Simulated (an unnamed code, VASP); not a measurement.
# AgI in two plane-wave programs

One calculation is typed for both programs; each brings its own data sets. How far apart do they land? The cell is taken from a series of runs on this material, whose earlier steps may have relaxed, scaled, displaced or heated it; both programs get it as it stands.

Main program and level: unnamed code; plane waves, with VASP 6.6.1 beside it; PBE with D4.

**1. The structure**

It takes space group P6_3mc (No. 186, hexagonal). Conventional cell: a = 4.598 Å, b = 4.598 Å, c = 7.514 Å, α = 90.00°, β = 90.00°, γ = 120.00°. Nearest to Ag lie 4 I at 2.78 to 2.83 Å. I has 4 Ag at 2.78 to 2.83 Å nearest. Farther neighbours and most contacts between anions are not listed.

**2. VASP: relaxation of cell and atoms, PBE with D4**

The relaxed volume is the usual yardstick between codes: in a stiff, nearly cubic crystal its relative difference is about their pressure difference at one cell divided by the bulk modulus.

Lines of VASP's logs that name or quote its potential files are left out.

Contents of INCAR:

```
SYSTEM = AgI
PREC     = Accurate       ! precision mode
ENCUT    = 600            ! plane-wave cutoff, eV
EDIFF    = 1E-6           ! SCF threshold, eV
ISMEAR   = -1             ! smearing method
SIGMA    = 0.05           ! smearing width, eV
LREAL    = .FALSE.        ! projectors in reciprocal space
LASPH    = .TRUE.         ! aspherical terms in the spheres
NELM     = 60             ! most SCF steps
ALGO     = Normal         ! electronic algorithm
ISIF     = 3              ! what is computed and relaxed
LWAVE    = .FALSE.        ! write WAVECAR
LCHARG   = .FALSE.        ! write CHGCAR
GGA      = PE             ! functional
IVDW     = 13             ! dispersion correction
IBRION   = 2              ! ionic algorithm
NSW      = 80             ! ionic steps
EDIFFG   = -0.01          ! ionic threshold
```

Contents of POSCAR:

```
AgI
1.0
    4.5980000000      0.0000000000      0.0000000000
   -2.2990000000      3.9819848066      0.0000000000
    0.0000000000      0.0000000000      7.5140000000
Ag I
2 2
Direct
    0.3333333333      0.6666666667      0.6300000000
    0.6666666667      0.3333333333      0.1300000000
    0.3333333333      0.6666666667      0.0000000000
    0.6666666667      0.3333333333      0.5000000000
```

Contents of KPOINTS:

```
Automatic mesh
0
G
  7 7 4
  0 0 0
```

The projector-augmented-wave data sets are Ag and I (PBE family, release 64).

The run is started by

```sh
$ mpirun -np 1 vasp_std > vasp.out
```

Numbers of over 12 decimals in the logs are rounded to 6 here.

What it wrote:

```text
[banner, memory and clock lines left out]
POSCAR found type information on POSCAR AgI
 POSCAR found :  2 types and       4 ions
 LDA part: xc-table for (Slater+PW92), standard interpolation
 POSCAR, INCAR and KPOINTS ok, starting setup
 FFT: planning ... GRIDC
 FFT: planning ... GRID_SOFT
 FFT: planning ... GRID
 WAVECAR not read
 entering main loop
N       E                     dE             d eps       ncg     rms          rms(c)
DAV:   1     0.224619836679E+03    0.22462E+03   -0.17086E+04  1056   0.158E+03
DAV:   2     0.249812972348E+01   -0.22212E+03   -0.21589E+03  1172   0.279E+02
DAV:   3    -0.948039440809E+01   -0.11979E+02   -0.11924E+02  1296   0.632E+01
DAV:   4    -0.971519761336E+01   -0.23480E+00   -0.23475E+00  1374   0.931E+00
DAV:   5    -0.971711266456E+01   -0.19151E-02   -0.19149E-02  1290   0.921E-01    0.729E+00
DAV:   6    -0.953448366579E+01    0.18263E+00   -0.73069E-01  1122   0.101E+01    0.531E+00
DAV:   7    -0.953865401458E+01   -0.41703E-02   -0.20447E-01  1140   0.228E+00    0.212E+00
DAV:   8    -0.953782522942E+01    0.82879E-03   -0.13219E-02  1200   0.119E+00    0.574E-01
DAV:   9    -0.953794701419E+01   -0.12178E-03   -0.37683E-03  1200   0.558E-01    0.132E-01
DAV:  10    -0.953801354621E+01   -0.66532E-04   -0.36951E-04  1234   0.202E-01    0.343E-02
DAV:  11    -0.953807479474E+01   -0.61249E-04   -0.15954E-04  1176   0.817E-02    0.572E-02
DAV:  12    -0.953806243138E+01    0.12363E-04   -0.33266E-05  1242   0.588E-02    0.177E-02
DAV:  13    -0.953807087885E+01   -0.84475E-05   -0.32069E-05  1140   0.278E-02    0.381E-02
DAV:  14    -0.953806913012E+01    0.17487E-05   -0.37618E-06  1242   0.102E-02    0.151E-02
DAV:  15    -0.953806916649E+01   -0.36362E-07   -0.17056E-07   678   0.258E-03
   1 F= -.10920444E+02 E0= -.10920444E+02  d E =-.109204E+02
       N       E                     dE             d eps       ncg     rms          rms(c)
DAV:   1    -0.955486150714E+01   -0.16792E-01   -0.10946E+00  1056   0.756E+00    0.108E+00
DAV:   2    -0.953545866844E+01    0.19403E-01   -0.73346E-02  1182   0.283E+00    0.373E-01
DAV:   3    -0.953262670099E+01    0.28320E-02   -0.60556E-03  1194   0.511E-01    0.244E-01
DAV:   4    -0.953177662822E+01    0.85007E-03   -0.19020E-03  1188   0.365E-01    0.540E-02
DAV:   5    -0.953175278750E+01    0.23841E-04   -0.34555E-04  1164   0.182E-01    0.651E-02
DAV:   6    -0.953175593380E+01   -0.31463E-05   -0.24595E-05  1176   0.387E-02    0.420E-02
DAV:   7    -0.953175905074E+01   -0.31169E-05   -0.20037E-05  1104   0.481E-02    0.417E-03
DAV:   8    -0.953175976046E+01   -0.70972E-06   -0.40396E-06  1194   0.148E-02
   2 F= -.10924073E+02 E0= -.10924073E+02  d E =-.362953E-02
       N       E                     dE             d eps       ncg     rms          rms(c)
DAV:   1    -0.953084295094E+01    0.91610E-03   -0.67320E-02  1056   0.188E+00    0.267E-01
DAV:   2    -0.952964568709E+01    0.11973E-02   -0.44350E-03  1170   0.702E-01    0.930E-02
DAV:   3    -0.952947244185E+01    0.17325E-03   -0.37878E-04  1182   0.128E-01    0.611E-02
DAV:   4    -0.952942450328E+01    0.47939E-04   -0.11757E-04  1194   0.915E-02    0.135E-02
DAV:   5    -0.952942348203E+01    0.10213E-05   -0.22398E-05  1152   0.465E-02    0.160E-02
DAV:   6    -0.952942388388E+01   -0.40185E-06   -0.14606E-06   606   0.993E-03
   3 F= -.10924221E+02 E0= -.10924221E+02  d E =-.377688E-02
[... lines that VASP prints between these steps are left out, but for these:]
 reached required accuracy - stopping structural energy minimisation
```

From OUTCAR (step 2):

```text
 ion  position               nearest neighbor table
   1  0.333  0.667  0.630-   3 2.78   4 2.83   4 2.83   4 2.83
   2  0.667  0.333  0.130-   4 2.78   3 2.83   3 2.83   3 2.83
   3  0.333  0.667  0.000-   1 2.78   2 2.83   2 2.83   2 2.83
   4  0.667  0.333  0.500-   2 2.78   1 2.83   1 2.83   1 2.83

----------------------------------------------------------------------------------------

  volume of cell :     137.5751

  direct lattice vectors                    reciprocal lattice vectors
     4.598000000  0.000000000  0.000000000     0.217485863  0.125565522  0.000000000
    -2.299000000  3.981984807  0.000000000     0.000000000  0.251131044  0.000000000
     0.000000000  0.000000000  7.514000000     0.000000000  0.000000000  0.133084908

 Following reciprocal coordinates:
            Coordinates               Weight
  0.000000  0.000000  0.000000      1.000000
  0.142857 -0.000000  0.000000      6.000000
  0.285714  0.000000  0.000000      6.000000
  0.428571 -0.000000  0.000000      6.000000
  0.142857  0.142857  0.000000      6.000000
  0.285714  0.142857  0.000000     12.000000
  0.428571  0.142857  0.000000      6.000000
  0.285714  0.285714  0.000000      6.000000
  0.000000  0.000000  0.250000      2.000000
  0.142857 -0.000000  0.250000     12.000000
  0.285714  0.000000  0.250000     12.000000
  0.428571 -0.000000  0.250000     12.000000
  0.142857  0.142857  0.250000     12.000000
  0.285714  0.142857  0.250000     24.000000
  0.428571  0.142857  0.250000     12.000000
  0.285714  0.285714  0.250000     12.000000
  0.000000  0.000000  0.500000      1.000000
  0.142857 -0.000000  0.500000      6.000000
  0.285714  0.000000  0.500000      6.000000
[...]
19       6.6251      0.00000
     20       7.2189      0.00000
     21       8.3040      0.00000
     22       8.4037      0.00000

 k-point    16 :       0.2857    0.2857    0.2500
  band No.  band energies     occupation
      1      -9.3128      2.00000
      2      -9.2736      2.00000
      3      -1.0437      2.00000
      4      -1.0210      2.00000
      5      -0.9153      2.00000
      6      -0.7730      2.00000
      7      -0.6434      2.00000
      8      -0.6294      2.00000
      9       0.0235      2.00000
     10       0.0589      2.00000
     11       0.1606      2.00000
     12       0.1841      2.00000
     13       0.3933      2.00000
     14       0.6058      2.00000
     15       0.9137      2.00000
     16       1.5626      2.00000
     17       1.8091      2.00000
     18       2.0213      2.00000
     19       7.1399      0.00000
     20       7.4678      0.00000
     21       8.0437      0.00000
     22       9.0354      0.00000

 k-point    17 :       0.0000    0.0000    0.5000
  band No.  band energies     occupation
      1      -9.5128      2.00000
      2      -9.5128      2.00000
      3      -1.1543      2.00000
      4      -1.1543      2.00000
      5      -0.9691      2.00000
      6      -0.9691      2.00000
      7      -0.9691      2.00000
      8      -0.9691      2.00000
      9       0.0906      2.00000
     10       0.0906      2.00000
     11       0.0906      2.00000
     12       0.0906      2.00000
     13       1.4479      2.00000
     14       1.4479      2.00000
     15       2.7966      2.00000
     16       2.7966      2.00000
     17       2.7966      2.00000
     18       2.7966      2.00000
     19       5.8558      0.00000
     20       5.8558      0.00000
     21       8.8001      0.00000
     22       8.8001      0.00000

 k-point    18 :       0.1429   -0.0000    0.5000
  band No.  band energies     occupation
      1      -9.4759      2.00000
      2      -9.4759      2.00000
      3      -1.1702      2.00000
      4      -1.1702      2.00000
      5      -0.9402      2.00000
      6      -0.9402      2.00000
      7      -0.9297      2.00000
      8      -0.9297      2.00000
      9       0.0858      2.00000
     10       0.0858      2.00000
     11       0.0912      2.00000
     12       0.0912      2.00000
     13       1.4082      2.00000
     14       1.4082      2.00000
     15       2.3565      2.00000
     16       2.3565      2.00000
     17       2.6281      2.00000
     18       2.6281      2.00000
     19       6.3738      0.00000
     20       6.3738      0.00000
     21       8.3004      0.00000
     22       8.3004      0.00000

------------------------ aborting loop because EDIFF is reached ----------------------------------------

  DFT-D4 for vdW energy calculation

  Edisp (eV):   -1.39480

  FORCE on cell =-STRESS in cart. coord.  units (eV):
  Direction    XX          YY          ZZ          XY          YZ          ZX
  --------------------------------------------------------------------------------------
  augment   111.56768   111.56769   111.60862     0.00001     0.00000     0.00000
  -------------------------------------------------------------------------------------
  Total       0.01942     0.01942     0.02692     0.00000     0.00000     0.00000
  in kB       0.22798     0.22798     0.31591     0.00000     0.00000     0.00000
  external pressure =        0.26 kB  Pullay stress =        0.00 kB

 VOLUME and BASIS-vectors are now :
 -----------------------------------------------------------------------------
  energy-cutoff  :      600.00
  volume of cell :      136.51
      direct lattice vectors                 reciprocal lattice vectors
     4.571199330  0.000000000  0.000000000     0.218760970  0.126301705 -0.000000000
    -2.285599665  3.958774745  0.000000000     0.000000000  0.252603410 -0.000000000
     0.000000000  0.000000000  7.543363367     0.000000000  0.000000000  0.132566861

 POSITION                                       TOTAL-FORCE (eV/Angst)
 -----------------------------------------------------------------------------------
     -0.00000      2.63918      4.74676         0.000000     -0.000000     -0.008243
      2.28560      1.31959      0.97508        -0.000000     -0.000000     -0.008243
     -0.00000      2.63918      0.00556        -0.000000      0.000000      0.008243
      2.28560      1.31959      3.77724         0.000000      0.000000      0.008243
 -----------------------------------------------------------------------------------
    total drift:                                0.000000     -0.000000      0.000709

  FREE ENERGIE OF THE ION-ELECTRON SYSTEM (eV)
  ---------------------------------------------------
  free  energy   TOTEN  =       -10.9242207774 eV

  energy  without entropy=      -10.9242207443  energy(sigma->0) =      -10.92422076

 reached required accuracy - stopping structural energy minimisation

[... 6 further parts left out ...]
```

**3. The unnamed code: relaxation of cell and atoms, PBE with D4**

The unnamed code runs on its default PAW (the set named soft_2) files.

The same cell, functional, mesh and smearing now go to the unnamed code, which takes its cutoff from its data sets.

Contents of input.yaml:

```yaml
crystal:
  lattice:
    - [4.598, 0.0, 0.0]
    - [-2.299, 3.9819848066, 0.0]
    - [0.0, 0.0, 7.514]
  atoms:
    - { symbol: Ag, position: [0.3333333333, 0.6666666667, 0.63] }
    - { symbol: Ag, position: [0.6666666667, 0.3333333333, 0.13] }
    - { symbol: I, position: [0.3333333333, 0.6666666667, 0.0] }
    - { symbol: I, position: [0.6666666667, 0.3333333333, 0.5] }
kpoints:
  mp_grid: { grid: [7, 7, 4] }
scf:
  occupations: { method: fermi_dirac, width: 0.05 }
hamiltonian:
  xc: pbe
  pseudopotentials: { kind: paw }
  dispersion: d4
relax:
  f_tol: 0.01
  max_steps: 60
  cell: { stress_tol: 0.02 }
output:
  forces: true
  stress: true
```

The run is started by

```sh
$ dft run input.yaml --threads 4 --pin off --max-ram 8192MiB --backend cpu --events-out ev --progress --plain --runs-dir out
```

What it wrote:

```text
Engine: dft, aarch64-unknown-linux-gnu
Pseudopotentials: kind: paw
Pseudopotential: Ag, paw, valence charge 19, recommended cutoff 420 eV (normal), Ag.paw
Pseudopotential: I, paw, valence charge 17, recommended cutoff 420 eV (normal), I.paw
Functional definition: PBE
  parameter kappa = 0.804
  parameter beta = 0.066725
  exchange = pbe_x(kappa = kappa, mu = beta*pi^2/3)
  correlation = pbe_c(beta = beta)
Crystal: 4 atoms, lattice volume = 137.575 Å³
Basis set: ecut = 420 eV, 2731 PW (Γ), exchange–correlation on 64×64×108 points (8 copies of the dense FFT grid, shifted against one another)
Bands: 44, of which v1, the nominal top of the filled ones, is band 36 counted from 1 (35 counted from 0)
Symmetry: 12 space group operations
Space group: P63mc (ITA 186), of the structure as read, at distance tolerance 5.2e-5 Å
k-points: 24 of 196 (time reversal used)
Non-local potential: Ag, projectors of the file, l = 0: 3, l = 1: 2, l = 2: 2, l = 3: 1
Non-local potential: I, projectors of the file, l = 0: 2, l = 1: 2, l = 2: 2, l = 3: 2
PAW form: soft (Blöchl's): semilocal exchange-correlation on the pseudo side does not see the compensation charge
PAW one-centre angular grid: Ag, 590 points (default); XC on 64 Gauss nodes
PAW one-centre angular grid: I, 590 points (default); XC on 64 Gauss nodes
Initial density: superposition of atomic densities (neutral atoms: chi_scale 0, normalization atom), corrected by the library's trained network
Initial wavefunctions: pseudopotential atomic-orbital guess
Functional: x = pbe(κ = 0.804, μ = 0.219515), c = pbe(β = 0.066725)
SCF iter   1: F=—  HF=-30209.349032 eV  |F-HF|=—  |Δ(HF+E_count)|=         —  Δρ=9.46e-4  dr2=2.12e-3  ethr=1.77e-3  ⟨swp⟩=8.1  Hψ=4678  notcnv=0  defer=12
preconditioner: auto → Resta (q_TF=auto, 2.449 Å⁻¹)  ε∞=4.9  [insulator: Δε(μ)=1.374 eV  Ē_g=9.628 eV  σ=0.050 eV  W_gap=1.00  n_scr=34 (ndim 8)  ℏωp=19.0 eV  f_vac=0.221  D(μ)=0.00/eV (n_scr^D=0)  ε∞_Penn≈4.9]
SCF iter   2: F=—  HF=-30209.349819 eV  |F-HF|=—  |Δ(HF+E_count)|=   7.87e-4  Δρ=6.32e-4  dr2=8.83e-4  ethr=2.95e-6  ⟨swp⟩=2.9  Hψ=1765  notcnv=0  defer=27
SCF iter   3: F=—  HF=-30209.349845 eV  |F-HF|=—  |Δ(HF+E_count)|=   2.68e-5  Δρ=3.43e-4  dr2=1.65e-4  ethr=1.23e-6  ⟨swp⟩=2.0  Hψ=1412  notcnv=0  defer=27
SCF iter   4: F=—  HF=-30209.349871 eV  |F-HF|=—  |Δ(HF+E_count)|=   2.54e-5  Δρ=1.12e-4  dr2=1.74e-5  ethr=2.29e-7  ⟨swp⟩=2.0  Hψ=1447  notcnv=0  defer=27
SCF iter   5: F=—  HF=-30209.349895 eV  |F-HF|=—  |Δ(HF+E_count)|=   2.38e-5  Δρ=4.31e-5  dr2=3.90e-6  ethr=2.42e-8  ⟨swp⟩=2.0  Hψ=1348  notcnv=0  defer=27
SCF iter   6: F=—  HF=-30209.349902 eV  |F-HF|=—  |Δ(HF+E_count)|=   7.37e-6  Δρ=1.21e-5  dr2=2.55e-7  ethr=5.42e-9  ⟨swp⟩=2.0  Hψ=1418  notcnv=0  defer=27
SCF iter   7: F=-30209.349902 eV  HF=-30209.349902 eV  |F-HF|=3.18e-8  |Δ(HF+E_count)|=   3.67e-7  Δρ=6.61e-6  dr2=7.13e-8  ethr=1.39e-10  ⟨swp⟩=5.0  Hψ=3523  notcnv=0
SCF 1 converged in 7 iterations: F = -30209.349902 eV  dr2 = 7.13e-8
  greatest PAW one-centre occupation: 1.000 electrons in one spin orbital (limit 2), on the Ag atom at site 0 (counted from 0), in its partial waves of l = 0
relax step   1: F+E_penalty+E_count = -30209.34990239 eV  Δ(F+E_penalty+E_count) = +0.000e0 eV  max|allowed force component| = 9.467e-2 eV/Å  Δτ_max = 0.0000 Å  P = -0.118 GPa  Ω = 137.575 Å³  (7 SCF iters, dr2 threshold 1.00e-7 eV, accepted)
[...]
relax step   2: F+E_penalty+E_count = -30209.35366014 eV  Δ(F+E_penalty+E_count) = -3.758e-3 eV  max|allowed force component| = 2.483e-3 eV/Å  Δτ_max = 0.0099 Å  P = +0.038 GPa  Ω = 136.809 Å³  energy of the carried Pulay correction = +1.543e-4 eV  (5 SCF iters, dr2 threshold 4.00e-7 eV, accepted)
[...]
relax step   3: F+E_penalty+E_count = -30209.35365374 eV  Δ(F+E_penalty+E_count) = +6.406e-6 eV  max|allowed force component| = 1.689e-3 eV/Å  Δτ_max = 0.0009 Å  P = -0.007 GPa  Ω = 137.005 Å³  energy of the carried Pulay correction = +1.147e-4 eV  (5 SCF iters, dr2 threshold 4.86e-9 eV, accepted)
[...]
relax step   4: F+E_penalty+E_count = -30209.35366619 eV  Δ(F+E_penalty+E_count) = -1.245e-5 eV  max|allowed force component| = 9.670e-4 eV/Å  Δτ_max = 0.0011 Å  P = -0.005 GPa  Ω = 137.003 Å³  energy of the carried Pulay correction = +1.150e-4 eV  (8 SCF iters, accepted)
[...]
relax step   5: F+E_penalty+E_count = -30209.35356464 eV  Δ(F+E_penalty+E_count) = +1.016e-4 eV  max|allowed force component| = 9.401e-4 eV/Å  Δτ_max = 0.0000 Å  P = -0.005 GPa  Ω = 137.003 Å³  stress off target by 1.07e-2 GPa  SCF on the basis re-selected at this cell (its energy is not comparable with the rows above)  (5 SCF iters)
basis re-selected at this cell: Δ(F+E_penalty+E_count) = +1.016e-4 eV, ΔP = +0.000 GPa vs the last step (what re-selecting the basis moved, of the pressure what is left beyond the Pulay correction that the steps carried, after the strain that the cell walked since its last selection, with what the two solves' SCF thresholds leave and, on support functions, any second-order correction that the steps lacked; it is no m [...]
SCF converged after 5 iterations
Free energy (F): -30209.353565 eV
Harris-Foulkes:  -30209.353565 eV  (|F-HF|=1.46e-11)
Internal energy: -30209.353565 eV  (E = F + TS)
E sigma→0 (E₀):  -30209.353565 eV
Entropy (-TS):   -0.000000 eV (-0.000 meV/atom)
Fermi energy:    7.519064 eV
--- Per-component energies (eV) ---
  E_band       = -1559.630637
  E_kinetic    = 1434.223534
  E_local      = -11041.757210  (includes V_loc(G=0)·N_el)
  E_nonlocal   = -16.163103
  E_hartree    = 5226.155626
  E_xc         = -623.309482
  E_vxc        = -723.506756  (∫ρ·V_xc dr)
  E_paw        = -17442.102252  (= ΣΔE_a)
  E_vpaw       = -1664.738937  (= ΣTr[D̂ρ^β])
  E_aug_tail   = 0.000592  (compensation charges beyond the density's cutoff)
  E_ewald      = -7745.011533
  E_disp       = -1.389736  (pairwise vdW)
  E_smearing   = -0.000000  (= −TS)
  E_closure    = -0.000000  (closes the sum)
  Σ components = -30209.353565   (vs F -30209.353565, Δ=0.00e0)
--- Forces (eV/Å), atoms counted from 1 ---
  atom   1  Ag    -0.00000000     0.00000000    -0.00094004
  atom   2  Ag     0.00000000    -0.00000000    -0.00094004
  atom   3  I     -0.00000000     0.00000000     0.00094014
  atom   4  I      0.00000000    -0.00000000     0.00094014
  max |Σ_I F_I| component: 2.12e-7 eV/Å
--- Stress (GPa, compression-positive) ---
       -0.002114       0.000000      -0.000000
        0.000000      -0.002114       0.000000
       -0.000000       0.000000      -0.010693
  P = ⅓ Tr σ = -0.0050 GPa (-0.050 kbar)
--- Relaxed structure (4 steps of the walk, 4 accepted, 1 SCFs on fresh bases) ---
  F+E_penalty+E_count = -30209.35356464 eV   max|allowed force component| = 9.401e-4 eV/Å   (the final SCF, on the basis selected at the relaxed cell)
  cell:  # Å, volume = 137.0032 Å³
    - [4.583174, 0.0, 0]
    - [-2.291587, 3.969145, 0]
    - [0, 0, 7.531256]
  atoms:
    - { symbol: Ag, position: [0.333333, 0.666667, 0.628416] }
    - { symbol: Ag, position: [0.666667, 0.333333, 0.128416] }
    - { symbol: I, position: [0.333333, 0.666667, 0.00158353] }
    - { symbol: I, position: [0.666667, 0.333333, 0.501584] }
```

Run time: 13 s. Hardware: 4 threads of Arm Neoverse V2, shared host; peak memory 0.48 GiB.

The column dr2 measures how far the density is from self-consistency, as an energy; F and HF (Harris–Foulkes) agree once it is small.

**4. Comparison**

Known differences besides the potentials themselves: the data sets hold 72 valence electrons in the unnamed code (on its default PAW (the set named soft_2) files) and 36 in VASP; the cutoff is 420 eV in the unnamed code and 600 eV in VASP; the unnamed code adds a Pulay correction to the stress that steers its cell, VASP none. Total energies have different zeros and are not compared.

Both answers:

```csv
quantity,unnamed code,VASP,difference
volume (Å³),137.00,136.51,+0.36 %
"edge a after relaxation, in the typed setting (Å)",4.583,4.571,+0.26 %
"edge c after relaxation, in the typed setting (Å)",7.531,7.543,-0.16 %
```

**5. What came out**

| Item | Value |
| --- | --- |
| difference in volume (relaxation of cell and atoms, PBE with D4) | 0.36 % |

**Reading.** The difference in volume is 0.36 % (relaxation of cell and atoms, PBE with D4), within the 1.2 % picked in this series as the mark of a large difference, as far as the stopping tolerances let one tell. The data sets hold unlike numbers of valence electrons (72 in the unnamed code and 36 in VASP), so part of the differences may come from the potentials. How closely two codes agree says nothing of how well the functional describes the real material.

[Lines on the potential files, build, host, timing and source positions are cut from VASP's logs without a mark.]

[Logs are printed without paths, hosts, clocks, repeated set-up lines and the standing remarks that a program may print on its own settings, such as how far it seeks lower states.]

[Hosts, paths, dates, database ids (printed as entryN), source tags and the programs' standing remarks are cut or masked in the printed files.]

[VASP runs that did not converge can be left out without a line of their own.]
